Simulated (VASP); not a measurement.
Set up this calculation in VASP 6.6.1, as the native input.

| Quantity | Value |
| --- | --- |
| Task | single point |
| Functional | PBEsol |
| Potentials or basis | VASP PAW PBE potentials, release 64 (Ti_sv, Ta_pv, Te) |
| Cutoff | 520 eV |
| k mesh | 7 × 7 × 2 |
| Occupations | methfessel-paxton, width 0.1 eV |
| Spin | no spin polarisation |
| Dipole correction | no |
| Further INCAR settings | ALGO = Normal; EDIFF = 1e-06; NBANDS = 32 |

The structure of TaTiTe4 lies in POSCAR:

```
TaTiTe4
1.0
    3.6622518784     -0.0000002830      0.0000000000
   -1.8311256942      3.1716033032      0.0000000000
    0.0000000000      0.0000000000     13.1606204521
Ti Ta Te
1 1 4
Direct
    0.0000000000      0.0000000000      0.5000000000
    0.0000000000      0.0000000000      0.0000000000
    0.6666666667      0.3333333333      0.8621386564
    0.6666666667      0.3333333333      0.3682036177
    0.3333333333      0.6666666667      0.6317963823
    0.3333333333      0.6666666667      0.1378613436
```

One way to write it, as run:

INCAR

```
SYSTEM = TaTiTe4
ALGO     = Normal         ! electronic algorithm
EDIFF    = 1E-6           ! SCF threshold, eV
ENCUT    = 520            ! plane-wave cutoff, eV
GGA      = PS             ! functional
ISIF     = 2              ! what is computed and relaxed
ISMEAR   = 1              ! smearing method
LASPH    = .True.         ! aspherical terms in the spheres
LCHARG   = .False.        ! write CHGCAR
LREAL    = .False.        ! projectors in reciprocal space
LWAVE    = .False.        ! write WAVECAR
NBANDS   = 32             ! bands
NELM     = 100            ! most SCF steps
PREC     = Accurate       ! precision mode
SIGMA    = 0.1            ! smearing width, eV
```

KPOINTS

```
k-points
0
Gamma
  7 7 2
  0 0 0
```

Potentials or basis: VASP PAW PBE potentials, release 64 (Ti_sv, Ta_pv, Te).

Launch:

```sh
$ cat potpaw_PBE.64/Ti_sv/POTCAR potpaw_PBE.64/Ta_pv/POTCAR potpaw_PBE.64/Te/POTCAR > POTCAR
$ mpirun -np 1 vasp_std > vasp.out
```

Results of the run:

```json
{
  "Pressure": "0.1 GPa",
  "Largest force": "0.031 eV/Å"
}
```

Caveat: the PAW data sets were made with another functional, which shifts forces and pressure a little; this functional lacks dispersion, which binds the layers, so the pressure and a relaxed spacing across them are unreliable.

It took 61 s on 1 thread of AMD EPYC 9R45 96-Core Processor (Zen 5) (shared host), peak memory 0.27 GiB.
